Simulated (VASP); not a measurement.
# A few sheets of TlF: relaxation and electronic structure, part 3 of 3

How does a few sheets of TlF behave as a surface?

VASP 6.6.1, plane waves and PAW; the level of theory is named at each step.

So far. Step 2 (Surface relaxation): The run ended after 12 ionic steps, 0.237 eV below its first step, once the forces on the free atoms met EDIFFG = -0.03. Step 3 (Vacuum level and density of states): The vacuum level lies 5.17 eV above the highest filled level at the upper face; both faces agree, as the slab has next to no dipole.

## Step 4: Tunnelling image, filled states within 1 eV

Level of this step: r2SCAN; plane waves and PAW (Tl, F) (VASP).

A partial density over this window, at constant height above the top atom, is the Tersoff-Hamann picture of a tunnelling image.

INCAR reads:

```
SYSTEM = TlF
PREC = Normal
ENCUT = 400
EDIFF = 1E-05
NELM = 120
ISMEAR = 0
SIGMA = 0.05
LREAL = .FALSE.
ALGO = Normal
METAGGA = R2SCAN
LASPH = .TRUE.
NBANDS = 32
LWAVE = .FALSE.
LCHARG = .FALSE.
ISTART = 1
LPARD = .TRUE.
NBMOD = -2
EINT = -3.651 -2.631
LSEPB = .FALSE.
LSEPK = .FALSE.
```

POSCAR reads:

```
TlF
1.0
    3.8040000000      0.0000000000      0.0000000000
    0.0000000000      3.8040000000      0.0000000000
    0.0000000000      0.0000000000     21.1200000000
Tl F
3 3
Direct
    0.5000000000      0.5000000000      0.6315980095
    0.0000000000      0.0000000000      0.5000000000
    0.5000000000      0.5000000000      0.3684019905
    0.0000000000      0.0000000000      0.6252754493
    0.5000000000      0.5000000000      0.5000000000
    0.0000000000      0.0000000000      0.3747245507
```

KPOINTS reads:

```
Automatic mesh
0
Gamma
6 6 1
0 0 0
```

The projector-augmented-wave data sets are Tl and F (PBE family, release 64).

The WAVECAR or CHGCAR of an earlier step is read.

Command:

```console
$ mpirun -np 2 vasp_std
```

Log:

```text
[banner, memory and clock lines left out]
running    2 mpi-ranks, on    1 nodes
 distrk:  each k-point on    2 cores,    1 groups
 distr:  one band on    1 cores,    2 groups

 POSCAR found type information on POSCAR TlF
 POSCAR found :  2 types and       6 ions
|                                                                             |
|               ----> ADVICE to this user running VASP <----                  |
|                                                                             |
|     You enforced a specific xc type in the INCAR file but a different       |
|     [... a line on the potential file left out ...]
|     I HOPE YOU KNOW WHAT YOU ARE DOING!                                     |
|                                                                             |

 LDA part: xc-table for (None), standard interpolation
 found WAVECAR, reading the header
 POSCAR, INCAR and KPOINTS ok, starting setup
 FFT: planning ... GRIDC
 FFT: planning ... GRID_SOFT
 FFT: planning ... GRID
 reading WAVECAR
 the WAVECAR file was read successfully
Calculating partial charge density.
NDMOD =  -2
Energy range energy from INCAR:   -3.651  -2.631
No KPOINTS given: use all of them.

*****************************************************
* Parameters from pardens
*****************************************************

NBMOD is set to  -2
Selected energy range (EINT)   -3.6510  -2.6310
Selected all k-points to calculate charge density.
k-point no.    1; bands inside the range    0

k-point no.    2; bands inside the range    0

k-point no.    3; bands inside the range    2
  14  15
k-point no.    4; bands inside the range    3
  13  14  15
k-point no.    5; bands inside the range    1
  15
k-point no.    6; bands inside the range    2
  14  15
k-point no.    7; bands inside the range    3
  13  14  15
k-point no.    8; bands inside the range    1
  15
k-point no.    9; bands inside the range    1
  15
k-point no.   10; bands inside the range    1
  15
Finished calculating partial charge density.
VASP will stop now.
```

The job ended after 4.2 s (2 MPI ranks of AMD EPYC 7R43, shared host).

OUTCAR, selected parts (step 4):

```text
The static configuration has the point symmetry D_4h.

 Found     10 irreducible k-points:

   NELECT =      30.0000    total number of electrons

[... 8 parts as in an earlier step ...]
```

Local density of states in the window along a and b. Constant height, 2.5 Å above the top atom.

Ten even steps from '_' (0.35 × 1e-4 e/Å³) to '@' (9.20 × 1e-4 e/Å³), each cell a mean:
```
____________________......................__________________
________________..............................______________
______________..........::::::::::::::..........____________
____________......::::::::--------::::::::........__________
________........::::::------======------::::::........______
______......::::::----====++++++++++====----::::........____
____........::----==++++************++++====--::::........__
..........::::--==++++**############****++====--::::........
........::::--====++**##%%%%%%%%%%%%####**++==----::::......
........::::--==++**####%%@@@@@@@@@@%%##**++++==--::::......
......::::----==++**##%%%%@@@@@@@@@@%%####**++==--::::......
......::::----==++**####%%@@@@@@@@@@%%####**++==--::::......
........::::--==++****##%%%%@@@@@@%%%%##**++====--::::......
........::::----==++****####%%%%%%####****++==--::::........
__........::::----==++********##******++++==----::::........
____........::::----====++++++++++++++====----::::......____
______........::::------==============----::::::......______
__________........::::::--------------::::::........________
____________..........::::::::::::::::::........____________
________________..............::..............______________
__________________........................__________________
______________________..................____________________
```
Columns: along a (fractional) from 0 to 0.975; rows upwards: along b (fractional) from 0 to 0.975.

Partial charge density in the ca plane at fractional y = 0.000, with atoms of Tl and F within 0.2 Å of it. It is the smooth field of the valence electrons, not physical close to the nuclei.

Values in units of 1e-1 Å⁻³, 6 rows by 16 columns, each cell a mean:
```
0.0 0.0 0.0 0.0 0.0 0.0 0.0 1.8 2.3 0.3 0.7 0.6 0.5 3.5 0.1 0.0
0.0 0.0 0.0 0.0 0.0 0.0 0.0 0.1 0.1 0.2 0.5 0.3 0.1 0.2 0.0 0.0
0.0 0.0 0.0 0.0 0.0 0.0 0.0 0.0 0.0 0.0 0.1 0.1 0.0 0.0 0.0 0.0
0.0 0.0 0.0 0.0 0.0 0.0 0.0 0.0 0.0 0.1 0.2 0.1 0.0 0.0 0.0 0.0
0.0 0.0 0.0 0.0 0.0 0.0 0.0 0.3 0.3 0.2 0.6 0.4 0.1 0.4 0.0 0.0
0.0 0.0 0.0 0.0 0.0 0.0 0.0 2.8 3.6 0.3 0.7 0.6 0.8 5.5 0.2 0.0
```
Columns run along c (16.0 Å, from fractional 0.00 to 0.76 of the cell), rows up along a (3.8 Å). Atoms in or near the plane, at fractional coordinates: Tl at (0.50, 0.00), F at (0.63, 0.00), F at (0.37, 0.00).

Shared out to the nearest atoms, the partial charge density has 56 % on F; its largest share on one atom is 22 % (Tl2), and it takes 5 of the 6 atoms to pass 80 %.

Between its 5th and 95th percentile the partial density varies by a factor of 12, which sets the contrast of the image.

## Step 5: Tunnelling image, empty states within 1 eV

A partial density over this window, at constant height above the top atom, is the Tersoff-Hamann picture of a tunnelling image.

INCAR, as its differences from that of step 4:

```diff
@@ -17,3 +17,3 @@
 NBMOD = -2
-EINT = -3.651 -2.631
+EINT = 0.068 1.088
 LSEPB = .FALSE.
```

POSCAR is that of step 4.

KPOINTS is that of step 4.

The WAVECAR or CHGCAR of an earlier step is read.

Command:

```console
$ mpirun -np 2 vasp_std
```

Log:

```text
 LDA part: xc-table for (None), standard interpolation
 found WAVECAR, reading the header
 POSCAR, INCAR and KPOINTS ok, starting setup
 FFT: planning ... GRIDC
 FFT: planning ... GRID_SOFT
 FFT: planning ... GRID
 reading WAVECAR
 the WAVECAR file was read successfully
Calculating partial charge density.
NDMOD =  -2
Energy range energy from INCAR:    0.068   1.088
No KPOINTS given: use all of them.

NBMOD is set to  -2
Selected energy range (EINT)    0.0680   1.0880
Selected all k-points to calculate charge density.
k-point no.    1; bands inside the range    1
  16
k-point no.    2; bands inside the range    0

k-point no.    3; bands inside the range    1
  16
k-point no.    4; bands inside the range    2
  16  17
k-point no.    5; bands inside the range    0

k-point no.    6; bands inside the range    1
  16
k-point no.    7; bands inside the range    2
  16  17
k-point no.    8; bands inside the range    0

k-point no.    9; bands inside the range    0

k-point no.   10; bands inside the range    0

Finished calculating partial charge density.
VASP will stop now.

[... 3 parts as in an earlier step ...]
```

Wall time 4 s (2 MPI ranks); 6.6 s of CPU time.

From OUTCAR (step 5):

```text
   NELECT =      30.0000    total number of electrons

[... 8 parts as in an earlier step ...]

[... 2 further parts left out ...]
```

Local density of states in the window along a and b. Constant height, 2.5 Å above the top atom.

Values in units of 1e-3 e/Å³, 12 rows by 16 columns, each cell a mean:
```
0.9 0.9 1.0 1.2 1.3 1.5 1.6 1.7 1.7 1.6 1.5 1.4 1.2 1.1 1.0 0.9
1.0 1.1 1.2 1.3 1.5 1.6 1.8 1.8 1.9 1.8 1.7 1.5 1.4 1.2 1.1 1.0
1.2 1.2 1.4 1.5 1.7 1.9 2.1 2.2 2.2 2.1 2.0 1.8 1.6 1.4 1.3 1.2
1.4 1.4 1.6 1.8 2.0 2.3 2.5 2.6 2.6 2.5 2.3 2.1 1.9 1.7 1.5 1.4
1.5 1.6 1.8 2.0 2.3 2.6 2.8 3.0 3.0 2.9 2.7 2.4 2.1 1.9 1.7 1.6
1.6 1.7 1.9 2.1 2.4 2.7 3.1 3.3 3.3 3.2 2.9 2.5 2.2 2.0 1.8 1.6
1.6 1.7 1.9 2.1 2.4 2.7 3.0 3.2 3.2 3.1 2.8 2.5 2.2 1.9 1.7 1.6
1.5 1.6 1.7 1.9 2.2 2.5 2.7 2.9 2.9 2.8 2.6 2.3 2.0 1.8 1.6 1.5
1.3 1.4 1.5 1.7 1.9 2.2 2.3 2.5 2.5 2.4 2.2 2.0 1.8 1.6 1.4 1.3
1.1 1.2 1.3 1.4 1.6 1.8 2.0 2.1 2.1 2.0 1.9 1.7 1.5 1.3 1.2 1.1
1.0 1.0 1.1 1.2 1.4 1.6 1.7 1.8 1.8 1.7 1.6 1.5 1.3 1.2 1.0 1.0
0.9 0.9 1.0 1.2 1.3 1.4 1.6 1.6 1.6 1.6 1.5 1.4 1.2 1.1 1.0 0.9
```
Columns: along a (fractional) from 0 to 0.975; rows upwards: along b (fractional) from 0 to 0.975.

Partial charge density in the ca plane at fractional y = 0.000, with atoms of Tl and F within 0.2 Å of it. It is the smooth field of the valence electrons, not physical close to the nuclei.

Ten even steps from '0' (-0.022 Å⁻³) to '9' (0.060 Å⁻³), each cell a mean:
```
22222222222222222222357423331023332475322222
22222222222222222222233233444344432233222222
22222222222222222333322333455555433323333322
22222222222222223333333334445554443333333332
22222222222222223333333334444444443333333332
22222222222222223333333334444444443333333332
22222222222222223333333334455555433333333332
22222222222222222333222233455455433222333322
22222222222222222222344323443234432344222222
22222222222222222222379423331013332596322222
```
Columns run along c (16.0 Å, from fractional 0.00 to 0.76 of the cell), rows up along a (3.8 Å). Atoms in or near the plane, at fractional coordinates: Tl at (0.50, 0.00), F at (0.63, 0.00), F at (0.37, 0.00).

Shared out to the nearest atoms, the partial charge density (by size) has 64 % on Tl; its largest share on one atom is 22 % (Tl1), and it takes 5 of the 6 atoms to pass 80 %.

Between its 5th and 95th percentile the partial density varies by a factor of 3.0, which sets the contrast of the image.

## Step 6: Putting the energies together

This step: slab, r2SCAN; plane waves and PAW (VASP 6.6.1).

This step runs nothing: it gathers the runs above.

Numbers from this step:

- ionisation potential at the upper face: 5.174 eV

## Step 7: Slab, bad settings

This step: r2SCAN, spin-polarised, with small moments to start from; plane waves and PAW (Tl, F) (VASP 6.6.1).

As a lesson, the run is repeated with a fault in its input.

INCAR reads:

```
SYSTEM = TlF
PREC = Normal
ENCUT = 400
EDIFF = 1E-06
NELM = 63
ISMEAR = 0
SIGMA = 0.05
LREAL = .FALSE.
ALGO = Normal
METAGGA = R2SCAN
LASPH = .TRUE.
NBANDS = 21
LORBIT = 11
LWAVE = .FALSE.
LCHARG = .FALSE.
KPAR = 2
IDIPOL = 3
LDIPOL = .TRUE.
DIPOL = 0.5 0.5 0.5
LVHAR = .TRUE.
LVACPOTAV = .TRUE.
ISPIN = 2
MAGMOM = 1.0 1.0 1.0 1.0 1.0
```

POSCAR is that of step 5.

KPOINTS is that of step 5.

Command:

```console
$ mpirun -np 2 vasp_std
```

Log:

```text
running    2 mpi-ranks, on    1 nodes
[...]
-----------------------------------------------------------------------------
|                                                                             |
|     EEEEEEE  RRRRRR   RRRRRR   OOOOOOO  RRRRRR      ###     ###     ###     |
|     E        R     R  R     R  O     O  R     R     ###     ###     ###     |
|     E        R     R  R     R  O     O  R     R     ###     ###     ###     |
|     EEEEE    RRRRRR   RRRRRR   O     O  RRRRRR       #       #       #      |
|     E        R   R    R   R    O     O  R   R                               |
|     E        R    R   R    R   O     O  R    R      ###     ###     ###     |
|     EEEEEEE  R     R  R     R  OOOOOOO  R     R     ###     ###     ###     |
|                                                                             |
|     ERROR: You have set 5 value(s) for MAGMOM; however for                  |
|     spin-polarized calculations (ISPIN=2), MAGMOM has to be a list of       |
|     NIONS values. NIONS=6 in your calculation.                              |
|                                                                             |
|       ---->  I REFUSE TO CONTINUE WITH THIS SICK JOB ... BYE!!! <----       |
|                                                                             |
 -----------------------------------------------------------------------------

1
1
```

The job ended after 3.2 s (2 MPI ranks).

The input was rejected at the start.

VASP's message: “ERROR: You have set 5 value(s) for MAGMOM; however for spin-polarized calculations (ISPIN=2), MAGMOM has to be a list of”. No number of this run is used.

The fault in the input: wrong count of starting moments (ISPIN = 2 and MAGMOM = "1.0 1.0 1.0 1.0 1.0"). MAGMOM needs one number an atom.

## Step 8: What came out

```json
{"ionisation potential of the slab": "5.17 eV"}
```

In words: The ionisation potential is 5.17 eV at both faces. The atom that ends on top (Tl) moved inwards by 0.28 Å, counted from the mean of all atoms. Semilocal band edges put the ionisation potential too low and the gap too small. Spin-orbit coupling is left out, which matters for the heavy elements here. The cell in the plane was kept as given and was not relaxed here. The slab has a gap, so the level below the vacuum is counted from the highest filled level.

[Lines on the potential files, build, host, timing and source positions are cut from VASP's logs without a mark.]

[Logs are printed without paths, hosts, clocks, repeated set-up lines and the standing remarks that a program may print on its own settings, such as how far it seeks lower states.]

[Hosts, paths, dates, database ids (printed as entryN), source tags and the programs' standing remarks are cut or masked in the printed files.]

[In band tables of VASP the shares of atoms and orbitals are scaled to a sum of 1 inside the atoms' spheres.]

[Runs that stopped without an error message from VASP are left out.]
